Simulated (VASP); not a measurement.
# O (Fmmm) in VASP: further runs

Runs on O. Level: PBEsol. Tasks: single point.

Program: VASP 6.6.1. These are calculated values, not measurements. Logs are shortened: lines on timing, memory, paths and dates and some standing lists are left out, and cuts for length are marked.

**1. The cell of the first run**

Symmetry: Fmmm, No. 69, orthorhombic system. Conventional cell: a = 3.040 Å, b = 4.334 Å, c = 6.328 Å, α = 90.00°, β = 90.00°, γ = 90.00°. Within 1.5 Å of O (site symmetry mm2) lie 1 O at 1.10 Å.

**2. Single point, PBEsol**

File INCAR:

```
SYSTEM = O
  PREC = Accurate
  ENCUT = 520
  EDIFF = 1E-6
  ISMEAR = 0
  SIGMA = 0.15
  LREAL = .FALSE.
  LASPH = .TRUE.
  NELM = 100
  ALGO = Normal
  ISIF = 2
  LWAVE = .FALSE.
  LCHARG = .FALSE.
  GGA = PS
  NBANDS = 13
```

File KPOINTS:

```
regular mesh
0
G
  22 22 22
  0 0 0
```

File POSCAR:

```
O
1.0
    0.0000000000      2.1669486048      3.1639906989
    1.5200154065      0.0000000000      3.1639906989
    1.5200154065      2.1669486048      0.0000000000
O
2
Direct
    0.0871000000      0.0871000000      0.9129000000
    0.9129000000      0.9129000000      0.0871000000
```

Potentials or basis: VASP PAW PBE potentials, release 64 (O).

Launch:

```console
$ cat potpaw_PBE.64/O/POTCAR > POTCAR
$ mpirun -np 1 vasp_std > vasp.out
```

OUTCAR:

```text
SYSTEM = O
   PREC = Accurate
   ENCUT = 520
   EDIFF = 1E-6
   ISMEAR = 0
   LREAL = .FALSE.
   LASPH = .TRUE.
   NELM = 100
   ISIF = 2
   GGA = PS

 ion  position               nearest neighbor table
   1  0.087  0.087  0.913-   2 1.10
   2  0.913  0.913  0.087-   1 1.10

  LATTYP: Found a face centered orthorhombic cell.
 ALAT       =     3.0400308130
 B/A-ratio  =     1.4256096323
 C/A-ratio  =     2.0815517299

  Lattice vectors:

 A1 = (   0.0000000000,   2.1669486048,   3.1639906989)
 A2 = (   1.5200154065,   0.0000000000,   3.1639906989)
 A3 = (   1.5200154065,   2.1669486048,   0.0000000000)

Analysis of symmetry for initial positions (statically):
=====================================================================
 Subroutine PRICEL returns:
 Original cell was already a primitive cell.

 Routine SETGRP: Setting up the symmetry group for a
 face centered orthorhombic supercell.

 Subroutine GETGRP returns: Found  8 space group operations
 (whereof  8 operations were pure point group operations)
 out of a pool of  8 trial point group operations.

The static configuration has the point symmetry D_2h.

Analysis of symmetry for dynamics (positions and initial velocities):
=====================================================================
 Subroutine PRICEL returns:
 Original cell was already a primitive cell.

 Routine SETGRP: Setting up the symmetry group for a
 face centered orthorhombic supercell.

 Subroutine GETGRP returns: Found  8 space group operations
 (whereof  8 operations were pure point group operations)
 out of a pool of  8 trial point group operations.

The dynamic configuration has the point symmetry D_2h.

 Subroutine INISYM returns: Found  8 space group operations
 (whereof  8 operations are pure point group operations),
 and found     1 'primitive' translations

----------------------------------------------------------------------------------------

                                     Primitive cell

  volume of cell :      20.8431

  direct lattice vectors                    reciprocal lattice vectors
     0.000000000  2.166948605  3.163990699    -0.328944034  0.230739206  0.158028277
     1.520015406  0.000000000  3.163990699     0.328944034 -0.230739206  0.158028277
     1.520015406  2.166948605  0.000000000     0.328944034  0.230739206 -0.158028277

  length of vectors
     3.834905918  3.510168654  2.646906325     0.431761155  0.431761155  0.431761155

  position of ions in fractional coordinates (direct lattice)
     0.087100000  0.087100000  0.912900000
     0.912900000  0.912900000  0.087100000

  ion indices of the primitive-cell ions
   primitive index   ion index
                 1           1
                 2           2

----------------------------------------------------------------------------------------

 KPOINTS: regular mesh

Automatic generation of k-mesh.
 Grid dimensions read from file:
 generate k-points for:   22   22   22

 Generating k-lattice:

  Cartesian coordinates                     Fractional coordinates (reciprocal lattice)
    -0.014952002  0.010488146  0.007183104     0.045454545  0.000000000  0.000000000
     0.014952002 -0.010488146  0.007183104     0.000000000  0.045454545  0.000000000
     0.014952002  0.010488146 -0.007183104     0.000000000  0.000000000  0.045454545

  Length of vectors
     0.019625507  0.019625507  0.019625507

  Shift w.r.t. Gamma in fractional coordinates (k-lattice)
     0.000000000  0.000000000  0.000000000

 Subroutine IBZKPT returns following result:
 ===========================================

 Found   1530 irreducible k-points:

 Following reciprocal coordinates:
            Coordinates               Weight
  0.000000  0.000000  0.000000      1.000000
  0.045455  0.000000  0.000000      8.000000
  0.090909  0.000000  0.000000      8.000000
  0.136364  0.000000  0.000000      8.000000
  0.181818  0.000000  0.000000      8.000000
  0.227273  0.000000  0.000000      8.000000
[... 16 lines left out ...]
  0.500000  0.045455  0.000000      8.000000
 -0.454545  0.045455 -0.000000      8.000000
 [... further k-points ...]
   k-points           NKPTS =   1530   k-points in BZ     NKDIM =   1530   number of bands    NBANDS=     13
   number of dos      NEDOS =    301   number of ions     NIONS =      2
   total plane-waves  NPLWV =  16800
   dimension x,y,z NGX =    30 NGY =   28 NGZ =   20
   dimension x,y,z NGXF=    60 NGYF=   56 NGZF=   40
   ions per type =               2
   NGX,Y,Z   is equivalent  to a cutoff of  13.01, 13.26, 12.56 a.u.
   NGXF,Y,Z  is equivalent  to a cutoff of  26.01, 26.52, 25.12 a.u.
 SYSTEM =  O
   PREC   = accura    normal or accurate (medium, high low for compatibility)
   ISTART =      0    job   : 0-new  1-cont  2-samecut
   ICHARG =      2    charge: 1-file 2-atom 10-const
   ISPIN  =      1    spin polarized calculation?
   LNONCOLLINEAR =      F non collinear calculations
   LSORBIT =      F    spin-orbit coupling
   LASPH  =      T    aspherical Exc in radial PAW
   ENCUT  =  520.0 eV  38.22 Ry    6.18 a.u.   7.13  6.53  4.92*2*pi/ulx,y,z
   NELM   =    100;   NELMIN=  2; NELMDL= -5     # of ELM steps
   EDIFF  = 0.1E-05   stopping-criterion for ELM
   LREAL  =      F    real-space projection
   EDIFFG = 0.1E-04   stopping-criterion for IOM
   NSW    =      0    number of steps for IOM
   IBRION =     -1    ionic relax: 0-MD 1-quasi-New 2-CG
   NFREE  =      0    steps in history (QN), initial steepest desc. (CG)
   ISIF   =      2    stress and relaxation
   ISYM   =      2    0-nonsym 1-usesym 2-fastsym
   POTIM  = 0.5000    time-step for ionic-motion
   TEBEG  =    0.0;   TEEND  =   0.0 temperature during run
   PSTRESS=    0.0 pullay stress
   NELECT =      12.0000    total number of electrons
   NUPDOWN=      -1.0000    fix difference up-down
   EMIN   =  10.00;   EMAX   =-10.00  energy-range for DOS
   EFERMI =   0.00;   METHOD = LEGACY
   ISMEAR =     0;   SIGMA  =   0.15  broadening in eV -4-tet -1-fermi 0-gaus
   EFERMI_NEDOS =   21; number of points for ismear=-14 and -15
   IALGO  =     38    algorithm
   IMIX   =      4    mixing-type and parameters
     AMIX     =   0.40;   BMIX     =  1.00
     AMIX_MAG =   1.60;   BMIX_MAG =  1.00
  volume/ion in A,a.u.               =      10.42        70.33
  Fermi-wavevector in a.u.,A,eV,Ry     =   1.361909  2.573634 25.236021  1.854795
  Thomas-Fermi vector in A             =   2.488444
   LORBIT       =      0    0 simple, 1 ext, 2 COOP (PROOUT), +10 PAW based schemes
   GGA     = PS    functional components
   LHFCALC =     F    Hartree Fock is set to
   AEXX    =    0.0000 exact exchange contribution
   IVDW    =     0    specifies the selected vdW correction
   LEPSILON=     F    determine dielectric tensor
   LRPA    =     F    only Hartree local field effects (RPA)
 non-spin polarized calculation
 Gauss-broadening in eV      SIGMA  =   0.15
  energy-cutoff  :      520.00
  volume of cell :       20.84
 maximum number of plane-waves:       580
 NGX is ok and might be reduce to    30
   NGX = 15   NGY = 13   NGZ =  9

 number of electron      12.0000000 magnetization

 Free energy of the ion-electron system (eV)
  ---------------------------------------------------
  ext. energy  EPLUGINS =         0.00000000
  ---------------------------------------------------
  free energy    TOTEN  =        -9.19958084 eV

  energy without entropy =       -9.18319867  energy(sigma->0) =       -9.19138976

 E-fermi :   1.9970     XC(G=0): -10.1027

 val. band max:        1.9969124082   @ k =  -0.1818   0.0909   0.1818
 cond. band min:       1.9978135367   @ k =   0.1364  -0.0455   0.0909
 fundamental gap:      0.0009011285
 Fermi energy:         1.9969739383

 k-point     1 :       0.0000    0.0000    0.0000
  band No.  band energies     occupation
      1     -28.9783      2.00000
      2     -11.6542      2.00000
      3      -8.5543      2.00000
      4      -6.1966      2.00000
      5      -5.9792      2.00000
      6       2.3360      0.00139
      7       2.9869      0.00000
      8      10.2350      0.00000
      9      15.4600      0.00000
     10      17.7724      0.00000
     11      21.3426      0.00000
     12      22.7667      0.00000
     13      25.4756      0.00000

 k-point     2 :       0.0455    0.0000    0.0000
  band No.  band energies     occupation
      1     -28.9715      2.00000
      2     -11.6665      2.00000
      3      -8.5319      2.00000
      4      -6.2120      2.00000
      5      -5.9989      2.00000
      6       2.3148      0.00273
      7       2.9639      0.00000
      8      10.2969      0.00000
      9      15.4867      0.00000
     10      17.7284      0.00000
     11      21.2225      0.00000
     12      22.8618      0.00000
     13      25.2603      0.00000

 k-point     3 :       0.0909    0.0000    0.0000
  band No.  band energies     occupation
      1     -28.9498      2.00000
      2     -11.6999      2.00000
      3      -8.4707      2.00000
      4      -6.2654      2.00000
      5      -6.0442      2.00000
      6       2.2451      0.01931
      7       2.9074      0.00000
      8      10.4764      0.00000
      9      15.5630      0.00000
     10      17.6187      0.00000
     11      20.8434      0.00000
     12      23.1231      0.00000
     13      24.7285      0.00000
[... 305 lines left out ...]
 k-point    23 :       0.5000    0.0455    0.0000
  band No.  band energies     occupation
      1     -28.6059      2.00000
      2     -12.0201      2.00000
      3      -8.5681      2.00000
      4      -6.5698      2.00000
      5      -6.2789      2.00000
      6       0.8423      2.00000
      7       2.7967      0.00000
      8      13.1609      0.00000
      9      14.6336      0.00000
     10      17.2698      0.00000
     11      18.5999      0.00000
     12      20.2346      0.00000
     13      27.2464      0.00000

 k-point    24 :      -0.4545    0.0455   -0.0000
  band No.  band energies     occupation
      1     -28.6000      2.00000
      2     -11.9790      2.00000
      3      -8.6236      2.00000
      4      -6.5805      2.00000
      5      -6.2743      2.00000
      6       0.7873      2.00000
      7       2.7895      0.00000
      8      13.3014      0.00000
      9      14.5570      0.00000
     10      17.2667      0.00000
     11      18.8958      0.00000
     12      19.9468      0.00000
     13      27.0986      0.00000

 [... further k-points ...]

------------------------ aborting loop because EDIFF is reached ----------------------------------------

  FORCE on cell =-STRESS in cart. coord.  units (eV):
  Direction    XX          YY          ZZ          XY          YZ          ZX
  --------------------------------------------------------------------------------------
  -------------------------------------------------------------------------------------
  Total       -0.5631016     -1.4537311     17.2604171     -0.0000000      0.0000000      0.0000000
  in kB      -43.2848132   -111.7462304   1326.7835370     -0.0000000      0.0000000      0.0000000
  external PRESSURE =     390.5841645 kB  Pullay stress =       0.0000000 kB

 VOLUME and BASIS-vectors are now :
 -----------------------------------------------------------------------------
  energy-cutoff  :      520.00
  volume of cell :       20.84
      direct lattice vectors                 reciprocal lattice vectors
     0.000000000  2.166948605  3.163990699    -0.328944034  0.230739206  0.158028277
     1.520015406  0.000000000  3.163990699     0.328944034 -0.230739206  0.158028277
     1.520015406  2.166948605  0.000000000     0.328944034  0.230739206 -0.158028277

 POSITION                                       TOTAL-FORCE (eV/Angst)
 -----------------------------------------------------------------------------------
      1.52002      2.16695      0.55117         0.000000      0.000000     14.534570
      1.52002      2.16695      5.77681         0.000000      0.000000    -14.534570
 -----------------------------------------------------------------------------------
    total drift:                                0.000000      0.000000      0.000000

  FREE ENERGIE OF THE ION-ELECTRON SYSTEM (eV)
  ---------------------------------------------------
  free  energy   TOTEN  =        -9.1995808448 eV

  energy  without entropy=       -9.1831986714  energy(sigma->0) =       -9.19138976
```

Wall time 2.7 min (1 thread of Intel Xeon 6975P-C (Granite Rapids), shared host); peak memory 0.4 GiB.

Results:

```yaml
Free_energy: -9.1996 eV
Pressure: 39.1 GPa
Largest_force: 14.535 eV/Å
Band_gap_on_the_k_mesh: zero (bands 6 and 7 overlap by 1.67 eV)
```

Forces on the atoms (eV/Å):
```
O     0.000   0.000  14.535
O     0.000   0.000 -14.535
```

Stress tensor (GPa, compression positive):
```
 -4.33   0.00   0.00
  0.00 -11.17   0.00
  0.00   0.00 132.68
```

Caveat: the standard files for N, O and F lose accuracy on very short bonds; spin is off for a triplet molecule; the stress differs along the axes, from -11 to 133 GPa; this functional lacks dispersion, which holds the molecules together, so the pressure and a relaxed volume are unreliable; the PAW data sets were made with another functional, which shifts forces and pressure a little.

(Continued in part 2 of 2.)
